Bulk WSe₂ has two first-order Raman peaks so close together that their assignment has been disputed. "Lattice dynamics in mono- and few-layer sheets of WS2 and WSe2" (2013, arXiv:1304.0911) puts the in-plane E2g(1) mode at 248 cm⁻¹ and the out-of-plane A1g mode at 251 cm⁻¹. The sample was a bulk flake from a 2H crystal grown by vapour transport, measured in back-scattering under ambient conditions with a 633 nm laser. Polarisation tells the modes apart: A1g disappears in crossed polarisation, E2g(1) does not. The unpolarised spectrum gives 250 cm⁻¹ for A1g, so the separation is 2 to 3 cm⁻¹, at a resolution of about 0.2 cm⁻¹. Some groups had instead taken a broad peak at 257 cm⁻¹ for A1g; the paper assigns it to two acoustic phonons from the zone edge. In bulk WS₂ the same two first-order modes stand 65 cm⁻¹ apart.

**(a) How can these two frequencies be calculated, and at which levels of theory?**

*Solution.* Both modes belong to the zone centre, so the six-atom cell suffices. It is relaxed, its atoms are displaced slightly, and the forces give the harmonic frequencies.

The functional must describe stiff W–Se bonds and weak forces between layers. LDA has no true dispersion, but its overbinding holds layers together; short bonds and high frequencies are expected. PBE+D3(BJ) adds pairwise dispersion to a functional that tends to make bonds slightly soft. rev-vdW-DF2 obtains dispersion from the density itself, at the price of a nonlocal integral. A phonon run with plain PBE was planned but did not finish in time.

The LDA run with VASP 6.6.1 shows the procedure.

Input file:

```
=== INCAR.step1 ===
SYSTEM = WSe2
PREC = Accurate
ENCUT = 600
EDIFF = 1E-8
ISMEAR = 0
SIGMA = 0.03
LREAL = .False.
LASPH = .True.
NELM = 80
ALGO = Normal
ISIF = 3
LWAVE = .False.
LCHARG = .False.
KPAR = 2
IBRION = 2
NSW = 40
EDIFFG = -0.002
=== INCAR.step2 ===
SYSTEM = WSe2
PREC = Accurate
ENCUT = 600
EDIFF = 1E-8
ISMEAR = 0
SIGMA = 0.03
LREAL = .False.
LASPH = .True.
NELM = 80
ALGO = Normal
ISIF = 2
LWAVE = .False.
LCHARG = .False.
KPAR = 2
IBRION = 6
NFREE = 2
POTIM = 0.015
NSW = 1
=== KPOINTS ===
Automatic mesh
0
Gamma
  9 9 2
  0 0 0
=== POSCAR at the start ===
WSe2
1.0
    3.2551048316     -0.0000000000      0.0000000000
   -1.6275524158      2.8190034762     -0.0000000000
    0.0000000000      0.0000000000     12.8223122444
  W               Se
     2     4
Direct
     0.3333333332999970    0.6666666667000030    0.2500000000000000
     0.6666666667000030    0.3333333332999970    0.7500000000000000
     0.3333333332999970    0.6666666667000030    0.6197343881858570
     0.6666666667000030    0.3333333332999970    0.1197343881858571
     0.3333333332999970    0.6666666667000030    0.8802656118141430
     0.6666666667000030    0.3333333332999970    0.3802656118141429
=== PAW datasets ===
W_sv Se (LDA set)
[the cell comes from an earlier relaxation]
```

Command:

```
cp INCAR.step1 INCAR
mpirun -np 2 vasp_std > vasp.out
cp CONTCAR POSCAR
cp INCAR.step2 INCAR
mpirun -np 2 vasp_std > vasp.out
```

Output ([...] marks what is left out):

```
--- OSZICAR ---
[last line of the first step]
   6 F= -.48493042E+02 E0= -.48493042E+02  d E =-.199595E-05
--- OUTCAR ---
 The point group associated with its full space group is D_6h.
 Subroutine INISYM returns: Found 24 space group operations
 Found     24 irreducible k-points:
[...]
   1 f  =    9.275483 THz    58.279580 2PiTHz  309.396815 cm-1    38.360299 meV
   2 f  =    9.203387 THz    57.826588 2PiTHz  306.991957 cm-1    38.062135 meV
   3 f  =    7.562963 THz    47.519500 2PiTHz  252.273303 cm-1    31.277889 meV
   4 f  =    7.479455 THz    46.994801 2PiTHz  249.487762 cm-1    30.932526 meV
   5 f  =    7.423874 THz    46.645574 2PiTHz  247.633773 cm-1    30.702661 meV
   6 f  =    7.423874 THz    46.645574 2PiTHz  247.633773 cm-1    30.702661 meV
   7 f  =    7.417953 THz    46.608376 2PiTHz  247.436293 cm-1    30.678177 meV
   8 f  =    7.417953 THz    46.608376 2PiTHz  247.436293 cm-1    30.678177 meV
   9 f  =    5.275581 THz    33.147454 2PiTHz  175.974448 cm-1    21.818041 meV
  10 f  =    5.275581 THz    33.147454 2PiTHz  175.974448 cm-1    21.818041 meV
  11 f  =    5.225850 THz    32.834985 2PiTHz  174.315597 cm-1    21.612370 meV
  12 f  =    5.225850 THz    32.834985 2PiTHz  174.315597 cm-1    21.612370 meV
  13 f  =    1.146631 THz     7.204497 2PiTHz   38.247505 cm-1     4.742084 meV
  14 f  =    0.748066 THz     4.700239 2PiTHz   24.952804 cm-1     3.093752 meV
  15 f  =    0.748066 THz     4.700239 2PiTHz   24.952804 cm-1     3.093752 meV
  16 f/i=    0.000003 THz     0.000018 2PiTHz    0.000096 cm-1     0.000012 meV
  17 f/i=    0.000003 THz     0.000018 2PiTHz    0.000096 cm-1     0.000012 meV
  18 f/i=    0.000171 THz     0.001072 2PiTHz    0.005690 cm-1     0.000705 meV
```

It took 13 min of wall time (26 min of CPU time) on 2 MPI ranks of Intel Xeon Platinum 8488C (Sapphire Rapids), shared host; peak memory 0.61 GiB.

In the first step `ISIF = 3` relaxes cell and atoms; in the second, `IBRION = 6` and `NFREE = 2` move atoms both ways by `POTIM`, 0.015 Å. A1g is line 3 of the frequency list and E2g(1) the pair in lines 7 and 8. The pair just above it, only 0.2 cm⁻¹ away, is infrared-active, so the eigenvectors must decide the label. The last three lines are translations, and their near-zero values are a good sign.

For rev-vdW-DF2 the functional, the datasets and the starting cell change.

The input, as changes against the previous one (- removed, + added):

```diff
+INCAR.step1: AGGAC = 0.0
+INCAR.step1: GGA = MK
+INCAR.step1: LUSE_VDW = T
+INCAR.step1: PARAM1 = 0.1234
+INCAR.step1: PARAM2 = 0.711357
+INCAR.step1: ZAB_VDW = -1.8867
+INCAR.step2: AGGAC = 0.0
+INCAR.step2: GGA = MK
+INCAR.step2: LUSE_VDW = T
+INCAR.step2: PARAM1 = 0.1234
+INCAR.step2: PARAM2 = 0.711357
+INCAR.step2: ZAB_VDW = -1.8867
-POSCAR: 3.25510 -0.00000 0.00000
-POSCAR: -1.62755 2.81900 -0.00000
-POSCAR: 0.00000 0.00000 12.82231
+POSCAR: 3.30314 0.00000 -0.00000
+POSCAR: -1.65157 2.86060 0.00000
+POSCAR: 0.00000 0.00000 13.09819
-POSCAR: 0.33333 0.66667 0.61973
-POSCAR: 0.66667 0.33333 0.11973
-POSCAR: 0.33333 0.66667 0.88027
-POSCAR: 0.66667 0.33333 0.38027
-PAW: W_sv Se (LDA set)
+POSCAR: 0.33333 0.66667 0.62119
+POSCAR: 0.66667 0.33333 0.12119
+POSCAR: 0.33333 0.66667 0.87881
+POSCAR: 0.66667 0.33333 0.37881
+PAW: W_sv Se (PBE set)
```

Launched with:

```
cp INCAR.step1 INCAR
mpirun -np 2 vasp_std > vasp.out
cp CONTCAR POSCAR
cp INCAR.step2 INCAR
mpirun -np 2 vasp_std > vasp.out
```

What it prints ([...] marks what is left out):

```
--- OSZICAR ---
[last line of the first step]
   5 F= -.32450139E+02 E0= -.32450139E+02  d E =-.127627E-05
--- OUTCAR ---
 The point group associated with its full space group is D_6h.
 Subroutine INISYM returns: Found 24 space group operations
 Found     24 irreducible k-points:
[...]
   1 f  =    8.994924 THz    56.516775 2PiTHz  300.038373 cm-1    37.200000 meV
   2 f  =    8.919752 THz    56.044455 2PiTHz  297.530902 cm-1    36.889114 meV
   3 f  =    7.345524 THz    46.153286 2PiTHz  245.020294 cm-1    30.378631 meV
   4 f  =    7.234058 THz    45.452929 2PiTHz  241.302211 cm-1    29.917648 meV
   5 f  =    7.151487 THz    44.934116 2PiTHz  238.547918 cm-1    29.576159 meV
   6 f  =    7.151487 THz    44.934116 2PiTHz  238.547918 cm-1    29.576159 meV
   7 f  =    7.149204 THz    44.919776 2PiTHz  238.471790 cm-1    29.566720 meV
   8 f  =    7.149204 THz    44.919776 2PiTHz  238.471790 cm-1    29.566720 meV
   9 f  =    5.092516 THz    31.997219 2PiTHz  169.868035 cm-1    21.060943 meV
  10 f  =    5.092516 THz    31.997219 2PiTHz  169.868035 cm-1    21.060943 meV
  11 f  =    5.045654 THz    31.702776 2PiTHz  168.304886 cm-1    20.867137 meV
  12 f  =    5.045654 THz    31.702776 2PiTHz  168.304886 cm-1    20.867137 meV
  13 f  =    1.132450 THz     7.115391 2PiTHz   37.774453 cm-1     4.683433 meV
  14 f  =    0.674356 THz     4.237101 2PiTHz   22.494081 cm-1     2.788909 meV
  15 f  =    0.674356 THz     4.237101 2PiTHz   22.494081 cm-1     2.788909 meV
  16 f/i=    0.000108 THz     0.000682 2PiTHz    0.003618 cm-1     0.000449 meV
  17 f/i=    0.000384 THz     0.002415 2PiTHz    0.012819 cm-1     0.001589 meV
  18 f/i=    0.000384 THz     0.002415 2PiTHz    0.012819 cm-1     0.001589 meV
```

It took 31 min of wall time (62 min of CPU time) on 2 MPI ranks of Intel Xeon 6975P-C (Granite Rapids), shared host; peak memory 0.94 GiB.

`LUSE_VDW` switches on the nonlocal correlation, and `GGA = MK` with its two parameters sets the exchange. No linear-response run is available at this level, hence no dielectric constant, Born charges or longitudinal modes. That does no harm here, since Raman-active modes of a crystal with inversion symmetry carry no dipole.

**(b) How near do the three levels come?**

*Solution.* The table sets them against the bulk flake.

| quantity | unit | measured | LDA: value, miss | PBE+D3(BJ): value, miss | rev-vdW-DF2: value, miss |
| --- | --- | --- | --- | --- | --- |
| E2g(1) in-plane Raman mode | cm⁻¹ | 248 | 247.4, −0.6 (−0.2 %) | 242.3, −5.7 (−2.3 %) | 238.5, −9.5 (−3.8 %) |
| A1g out-of-plane Raman mode | cm⁻¹ | 251 | 252.3, +1.3 (+0.5 %) | 250.8, −0.2 (−0.1 %) | 245.0, −6.0 (−2.4 %) |
| CPU time of the runs behind the values | min |  | 26 (Xeon 8488C) | 29 (Xeon 8559C) | 62 (Xeon 6975P) |

LDA is within 1.3 cm⁻¹ for both modes, or within 2.3 cm⁻¹ if A1g is taken at 250 cm⁻¹. PBE+D3(BJ) hits A1g but puts E2g(1) 5.7 cm⁻¹ too low, and rev-vdW-DF2 is low for both. The processors differ, so the CPU times establish no order of cost.

Two further comparisons make this less flattering. First, the calculation is harmonic with static nuclei, whereas anharmonicity and warming typically lower optical modes by a per cent or so (recalled), here perhaps 1 to 4 cm⁻¹. A sound harmonic value should therefore lie above the measured one, and most of these do not. Second, the separation of the modes comes out as 4.8 cm⁻¹ in LDA, 8.5 in PBE+D3(BJ) and 6.5 in rev-vdW-DF2. The order is right each time, but the separation is always too wide.

If the peak at 257 cm⁻¹ were A1g, the separation would be 9 cm⁻¹, which PBE+D3(BJ) would match. Yet all three levels would then put A1g itself too low, by 4.7 to 12 cm⁻¹. The separation alone thus cannot settle the assignment; the polarisation data and the breadth of the 257 cm⁻¹ peak carry more weight.

**(c) Are the good values good for the right reason?**

*Solution.* Take E2g(1) first. Its infrared partner, in which neighbouring layers vibrate in phase instead of in antiphase, lies within 0.2 cm⁻¹ at every level, so the mode hardly feels the short-range forces between layers. (Its slight softening with thickness is put down in the paper, after work on MoS₂, to screening of long-range Coulomb forces.) It does follow the in-plane lattice constant a. From LDA (3.255 Å) to rev-vdW-DF2 (3.303 Å) a grows by 1.5 % and the frequency falls by 3.6 %, with PBE+D3(BJ) (3.281 Å) close to the same line. The usual measured a, recalled, is 3.28 Å, where this trend gives about 243 cm⁻¹. The closeness of LDA therefore seems to owe much to its short cell. Since the functional changes along with the cell, this is an indication only; LDA phonons at the measured cell would test it.

What keeps the trend below 248 cm⁻¹ remains open. Bonds that are too soft are a plausible cause. Spin-orbit coupling, absent from these runs, probably shifts such modes by 1 % or less (recalled), in a direction not known here.

For A1g the useful partner is the silent B2u mode (B1u in the paper's list). In both, only selenium moves, along c. In A1g the facing selenium planes of neighbouring layers move against each other; in B2u they move together and leave the gap between layers unchanged. A1g lies above B2u by 2.8 cm⁻¹ in LDA, 3.7 in rev-vdW-DF2 and 6.1 in PBE+D3(BJ). B2u itself lies only 2.1 to 2.8 cm⁻¹ above E2g(1) at all three levels, so the excessive separation in PBE+D3(BJ) comes mainly from coupling between layers. The part within the layer may be somewhat too wide as well, at every level, for the paper finds A1g and E2g(1) virtually degenerate in a single layer.

The paper, following work on MoS₂, also attributes the stiffening of A1g with thickness to interlayer chalcogen forces, and finds a rise of only about 1.3 cm⁻¹ from monolayer to bulk. Beside that, 6.1 cm⁻¹ looks large, though a splitting in the bulk and a shift from monolayer to bulk are not quite the same quantity. The PBE+D3(BJ) hit on A1g is thus probably a cancellation of soft bonds within the layer against strong coupling across the gap. Single-layer phonons at the same level would check this.

For other 2H dichalcogenides the comparison of partner modes carries over, because it rests on symmetry: it separates errors within the layer from errors between layers. The sizes of the misses do not carry over, nor does the good showing of LDA, which seems to depend on how far its cell is off. Where the two Raman modes stand well apart, errors of a few cm⁻¹ leave their order safe; in WSe₂ they are as large as the separation itself.

Results with r2SCAN are not shown here.
